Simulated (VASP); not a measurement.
# Ni3I (I4/mmm) in VASP: a series of runs

Ni3I is run at these levels: PBE; tasks: single point.

Program: VASP 6.6.1. These are calculated values, not measurements. Logs are shortened: lines on timing, memory, paths and dates and some standing lists are left out, and cuts for length are marked.

### 1 The cell of the first run

The structure is tetragonal, space group I4/mmm (No. 139). The conventional cell has a = 4.072 Å, b = 4.072 Å, c = 7.573 Å, α = 90.00°, β = 90.00°, γ = 90.00°. Within 3.7 Å of Ni (site symmetry -4m2) lie 8 Ni at 2.78 to 2.88 Å and 4 I at 2.78 Å. Within 3.7 Å of Ni (site symmetry 4/mmm) lie 8 Ni at 2.78 Å and 4 I at 2.88 Å. I (site symmetry 4/mmm) has 12 Ni at 2.78 to 2.88 Å within 3.7 Å.

### 2 Single point, PBE, collinear spin, ferromagnetic start (Pd replaced by Ni, lengths x 0.951, strained)

The input, INCAR:

```
SYSTEM = Ni3I
PREC = Accurate
ENCUT = 520
EDIFF = 1E-6
ISMEAR = 0
SIGMA = 0.1
LREAL = .False.
LASPH = .True.
NELM = 150
ALGO = Normal
ISIF = 2
LWAVE = .False.
LCHARG = .False.
ISPIN = 2
MAGMOM = 2 2 2 0
LORBIT = 11
LMAXMIX = 4
GGA = PE
NBANDS = 30
```

The input, KPOINTS:

```
Automatic mesh
0
Gamma
  6 6 6
  0 0 0
```

The input, POSCAR:

```
Ni3I
1.0
   -2.0361949289      2.0361949289      3.7865952309
    2.0361949289     -2.0361949289      3.7865952309
    2.0361949289      2.0361949289     -3.7865952309
Ni I
3 1
Direct
    0.7500000000      0.2500000000      0.5000000000
    0.2500000000      0.7500000000      0.5000000000
    0.5000000000      0.5000000000      0.0000000000
    0.0000000000      0.0000000000      0.0000000000
```

Potentials or basis: VASP PAW PBE potentials, release 64 (Ni, I).

Started as:

```
$ cat potpaw_PBE.64/Ni/POTCAR potpaw_PBE.64/I/POTCAR > POTCAR
$ mpirun -np 1 vasp_std > vasp.out
```

OUTCAR:

```text
SYSTEM = Ni3I
   PREC = Accurate
   ENCUT = 520
   EDIFF = 1E-6
   ISMEAR = 0
   LREAL = .False.
   LASPH = .True.
   NELM = 150
   ISIF = 2
   ISPIN = 2
   LORBIT = 11
   GGA = PE

 ion  position               nearest neighbor table
   1  0.750  0.250  0.500-   3 2.78   4 2.78   3 2.78   4 2.78   3 2.78   4 2.78   3 2.78   4 2.78
                             2 2.88   2 2.88   2 2.88   2 2.88
   2  0.250  0.750  0.500-   4 2.78   3 2.78   4 2.78   3 2.78   3 2.78   4 2.78   3 2.78   4 2.78
                             1 2.88   1 2.88   1 2.88   1 2.88
   3  0.500  0.500  0.000-   2 2.78   1 2.78   2 2.78   1 2.78   1 2.78   2 2.78   1 2.78   2 2.78
                             4 2.88   4 2.88   4 2.88   4 2.88
   4  0.000  0.000  0.000-   1 2.78   2 2.78   1 2.78   2 2.78   1 2.78   2 2.78   1 2.78   2 2.78
                             3 2.88   3 2.88   3 2.88   3 2.88

  LATTYP: Found a body centered tetragonal cell.
 ALAT       =     4.0723898578
 C/A-ratio  =     1.8596427961

  Lattice vectors:

 A1 = (  -2.0361949289,   2.0361949289,   3.7865952309)
 A2 = (   2.0361949289,  -2.0361949289,   3.7865952309)
 A3 = (   2.0361949289,   2.0361949289,  -3.7865952309)

Analysis of symmetry for initial positions (statically):
=====================================================================
 Subroutine PRICEL returns:
 Original cell was already a primitive cell.

 Routine SETGRP: Setting up the symmetry group for a
 body centered tetragonal supercell.

 Subroutine GETGRP returns: Found 16 space group operations
 (whereof 16 operations were pure point group operations)
 out of a pool of 16 trial point group operations.

The static configuration has the point symmetry D_4h.

Analysis of symmetry for dynamics (positions and initial velocities):
=====================================================================
 Subroutine PRICEL returns:
 Original cell was already a primitive cell.

 Routine SETGRP: Setting up the symmetry group for a
 body centered tetragonal supercell.

 Subroutine GETGRP returns: Found 16 space group operations
 (whereof 16 operations were pure point group operations)
 out of a pool of 16 trial point group operations.

The dynamic configuration has the point symmetry D_4h.

Analysis of structural, dynamic, and magnetic symmetry:
=====================================================================
 Subroutine PRICEL returns:
 Original cell was already a primitive cell.

 Routine SETGRP: Setting up the symmetry group for a
 body centered tetragonal supercell.

 Subroutine GETGRP returns: Found 16 space group operations
 (whereof 16 operations were pure point group operations)
 out of a pool of 16 trial point group operations.

The overall configuration has the point symmetry D_4h.

 Subroutine INISYM returns: Found 16 space group operations
 (whereof 16 operations are pure point group operations),
[... 135 lines left out ...]
 maximum number of plane-waves:      1714
   NGX = 17   NGY = 17   NGZ = 17

 number of electron      36.9999975 magnetization       0.0040607

 Free energy of the ion-electron system (eV)
  ---------------------------------------------------
  ext. energy  EPLUGINS =         0.00000000
  ---------------------------------------------------
  free energy    TOTEN  =       -15.56009313 eV

  energy without entropy =      -15.53590075  energy(sigma->0) =      -15.54799694

 E-fermi :   8.8713     XC(G=0): -11.7363

 val. band max:        8.8373817807   @ k =  -0.3333   0.1667   0.0000
 cond. band min:       8.8747902564   @ k =   0.5000   0.1667  -0.0000
 fundamental gap:      0.0374084757
 Fermi energy:         8.8713287369

 spin component 1

 k-point     1 :       0.0000    0.0000    0.0000
  band No.  band energies     occupation
      1      -6.7211      1.00000
      2       3.5721      1.00000
      3       3.8841      1.00000
      4       3.8841      1.00000
      5       5.4077      1.00000
      6       6.6032      1.00000
[... 781 lines left out ...]
     29      20.0159      0.00000
     30      20.2550      0.00000

 [... further k-points ...]

 spin component 2

 k-point     1 :       0.0000    0.0000    0.0000
  band No.  band energies     occupation
      1      -6.7211      1.00000
      2       3.5722      1.00000
      3       3.8844      1.00000
      4       3.8844      1.00000
      5       5.4080      1.00000
      6       6.6045      1.00000
[... 781 lines left out ...]
     29      20.0159      0.00000
     30      20.2551      0.00000

 [... further k-points ...]

------------------------ aborting loop because EDIFF is reached ----------------------------------------

  FORCE on cell =-STRESS in cart. coord.  units (eV):
  Direction    XX          YY          ZZ          XY          YZ          ZX
  --------------------------------------------------------------------------------------
  -------------------------------------------------------------------------------------
  Total       -4.6034109     -4.6034109     -4.3542680      0.0000000     -0.0000000      0.0000000
  in kB     -117.4472225   -117.4472225   -111.0908162      0.0000000     -0.0000000      0.0000000
  external PRESSURE =    -115.3284204 kB  Pullay stress =       0.0000000 kB

 VOLUME and BASIS-vectors are now :
 -----------------------------------------------------------------------------
  energy-cutoff  :      520.00
  volume of cell :       62.80
      direct lattice vectors                 reciprocal lattice vectors
    -2.036194929  2.036194929  3.786595231     0.000000000  0.245556058  0.132044745
     2.036194929 -2.036194929  3.786595231     0.245556058  0.000000000  0.132044745
     2.036194929  2.036194929 -3.786595231     0.245556058  0.245556058  0.000000000

 POSITION                                       TOTAL-FORCE (eV/Angst)
 -----------------------------------------------------------------------------------
      0.00000      2.03619      1.89330        -0.000000      0.000000      0.000000
      2.03619      0.00000      1.89330        -0.000000     -0.000000     -0.000000
      0.00000      0.00000      3.78660         0.000000     -0.000000     -0.000000
      0.00000      0.00000      0.00000         0.000000     -0.000000     -0.000000
 -----------------------------------------------------------------------------------
    total drift:                                0.000000      0.000000      0.000000

  FREE ENERGIE OF THE ION-ELECTRON SYSTEM (eV)
  ---------------------------------------------------
  free  energy   TOTEN  =       -15.5600931260 eV

  energy  without entropy=      -15.5359007525  energy(sigma->0) =      -15.54799694

 total charge

# of ion       s       p       d       tot
------------------------------------------
    1        0.357   0.284   8.446   9.086
    2        0.357   0.284   8.446   9.086
    3        0.352   0.274   8.438   9.064
    4        1.548   2.430   0.175   4.153
--------------------------------------------------
tot          2.613   3.272  25.504  31.389

 magnetization (x)

# of ion       s       p       d       tot
------------------------------------------
    1       -0.000  -0.000   0.001   0.001
    2       -0.000  -0.000   0.001   0.001
    3       -0.000  -0.000   0.001   0.001
    4       -0.000   0.000  -0.000   0.000
--------------------------------------------------
tot         -0.000   0.000   0.004   0.004
```

OSZICAR:

```text
N       E                     dE             d eps       ncg     rms          rms(c)
DAV:   1     0.239985379937E+03    0.23999E+03   -0.15730E+04  3608   0.146E+03
DAV:   2     0.133981427337E+00   -0.23985E+03   -0.22674E+03  3624   0.306E+02
DAV:   3    -0.156189537672E+02   -0.15753E+02   -0.15085E+02  4192   0.932E+01
[... 11 lines left out ...]
DAV:  15    -0.155600743403E+02   -0.18536E-05   -0.33166E-05  4944   0.606E-02    0.457E-02
DAV:  16    -0.155600812547E+02   -0.69143E-05   -0.15206E-05  4510   0.478E-02    0.328E-02
DAV:  17    -0.155600843012E+02   -0.30465E-05   -0.25964E-06  2870   0.170E-02    0.213E-02
DAV:  18    -0.155600894792E+02   -0.51780E-05   -0.66989E-06  3584   0.308E-02    0.129E-02
DAV:  19    -0.155600927247E+02   -0.32455E-05   -0.86125E-06  4052   0.333E-02    0.810E-03
DAV:  20    -0.155600931260E+02   -0.40128E-06   -0.15271E-06  2068   0.131E-02
   1 F= -.15560093E+02 E0= -.15547997E+02  d E =-.241924E-01  mag=     0.0034
```

stdout:

```text
POSCAR found type information on POSCAR NiI
 POSCAR found :  2 types and       4 ions
 scaLAPACK will be used
 LDA part: xc-table for (Slater+PW92), standard interpolation
 POSCAR, INCAR and KPOINTS ok, starting setup
 FFT: planning ... GRIDC
 FFT: planning ... GRID_SOFT
 FFT: planning ... GRID
 WAVECAR not read
 entering main loop
```

Run time: 1.7 min. Hardware: 1 thread of Intel Xeon Platinum 8559C (Emerald Rapids), shared host; peak memory 0.29 GiB.

Results:

```yaml
Free_energy: -15.5601 eV
Pressure: -11.5 GPa
Net_moment: 0.00 μB per cell
Valence_electrons_inside_the_program's_atomic_spheres: Ni 9.09, 9.06; I 4.15
```

Stress tensor (GPa, compression positive):
```
-11.74   0.00   0.00
  0.00 -11.74   0.00
  0.00   0.00 -11.11
```

Levels at points of the mesh, in eV from the Fermi level:
Spin up:
| k point | band 15 | band 16 | band 17 | band 18 | band 19 | band 20 | band 21 | band 22 | band 23 | band 24 |
| --- | --- | --- | --- | --- | --- | --- | --- | --- | --- | --- |
| (0.00, 0.00, 0.00) | -0.77 | -0.49 | -0.41 | -0.11 | 0.10 | 0.10 | 3.60 | 3.60 | 3.92 | 4.93 |
| (0.50, 0.00, 0.00) | -0.76 | -0.50 | -0.38 | -0.27 | 0.29 | 0.60 | 2.36 | 3.66 | 3.98 | 5.76 |
| (0.50, 0.50, 0.00) | -0.83 | -0.72 | -0.41 | -0.28 | -0.09 | 0.17 | 1.99 | 4.39 | 5.43 | 5.89 |
| (0.50, 0.50, 0.50) | -0.49 | -0.28 | -0.28 | -0.28 | -0.11 | 0.87 | 3.45 | 3.51 | 6.39 | 6.39 |
Spin down:
```
           k point  band 17  band 18  band 19  band 20  band 21  band 22
(0.00, 0.00, 0.00)    -0.41    -0.11     0.10     0.10     3.60     3.60
(0.50, 0.00, 0.00)    -0.37    -0.27     0.29     0.61     2.36     3.66
(0.50, 0.50, 0.00)    -0.41    -0.28    -0.09     0.17     1.99     4.39
(0.50, 0.50, 0.50)    -0.28    -0.28    -0.11     0.87     3.45     3.51
```

Caveat: the k points lie up to 0.36 Å⁻¹ apart; the cell differs from its parent crystal (Pd replaced by Ni, lengths x 0.951, strained); the starting moments collapsed, and a magnetic state may lie lower; spin-orbit coupling is left out, which moves the levels of the heavy elements.

### 3 Single point, PBE (Pd replaced by Ni, lengths x 0.951, strained)

The input, INCAR:

```
ALGO     = Normal         # electronic algorithm
EDIFF    = 1E-7           # SCF threshold, eV
ENCUT    = 520            # plane-wave cutoff, eV
GGA      = PE             # functional
ISIF     = 2              # what is computed and relaxed
ISMEAR   = 0              # smearing method
LASPH    = True           # aspherical terms in the spheres
LCHARG   = True           # write CHGCAR
LELF     = True           # ELF
LREAL    = False          # projectors in reciprocal space
LVHAR    = True         
LWAVE    = False          # write WAVECAR
NBANDS   = 26             # bands
NELM     = 100            # most SCF steps
PREC     = Accurate       # precision mode
SIGMA    = 0.1            # smearing width, eV
```

The input, KPOINTS:

```
k-points
0
Gamma
  14 14 14
```

POSCAR is that of step 2.

Potentials or basis: VASP PAW PBE potentials, release 64 (Ni, I).

Started as:

```
$ cat potpaw_PBE.64/Ni/POTCAR potpaw_PBE.64/I/POTCAR > POTCAR
$ mpirun -np 1 vasp_std > vasp.out
```

It took 4.8 min on 1 thread of Intel Xeon Platinum 8559C (Emerald Rapids), shared host; peak memory 0.46 GiB.

It converged, with:

```yaml
Free_energy: -15.5565 eV
Pressure: -11.6 GPa
```

Stress tensor (GPa, compression positive):
```
-11.85   0.00   0.00
  0.00 -11.85   0.00
  0.00   0.00 -10.99
```

Levels at points of the mesh, in eV from the Fermi level:
| k point | band 15 | band 16 | band 17 | band 18 | band 19 | band 20 | band 21 | band 22 | band 23 | band 24 |
| --- | --- | --- | --- | --- | --- | --- | --- | --- | --- | --- |
| (0.00, 0.00, 0.00) | -0.79 | -0.51 | -0.43 | -0.13 | 0.08 | 0.08 | 3.58 | 3.58 | 3.89 | 4.91 |
| (0.50, 0.00, 0.00) | -0.78 | -0.52 | -0.40 | -0.29 | 0.26 | 0.58 | 2.33 | 3.63 | 3.96 | 5.73 |
| (0.50, 0.50, 0.00) | -0.85 | -0.74 | -0.43 | -0.30 | -0.11 | 0.15 | 1.97 | 4.36 | 5.41 | 5.86 |
| (0.50, 0.50, 0.50) | -0.51 | -0.31 | -0.30 | -0.30 | -0.13 | 0.85 | 3.42 | 3.48 | 6.37 | 6.37 |

Caveat: the cell differs from its parent crystal (Pd replaced by Ni, lengths x 0.951, strained); spin-orbit coupling is left out, which moves the levels of the heavy elements; an odd number of electrons without spin polarisation forces a metal; a magnetic or distorted state may lie lower; the run has no spin polarisation.
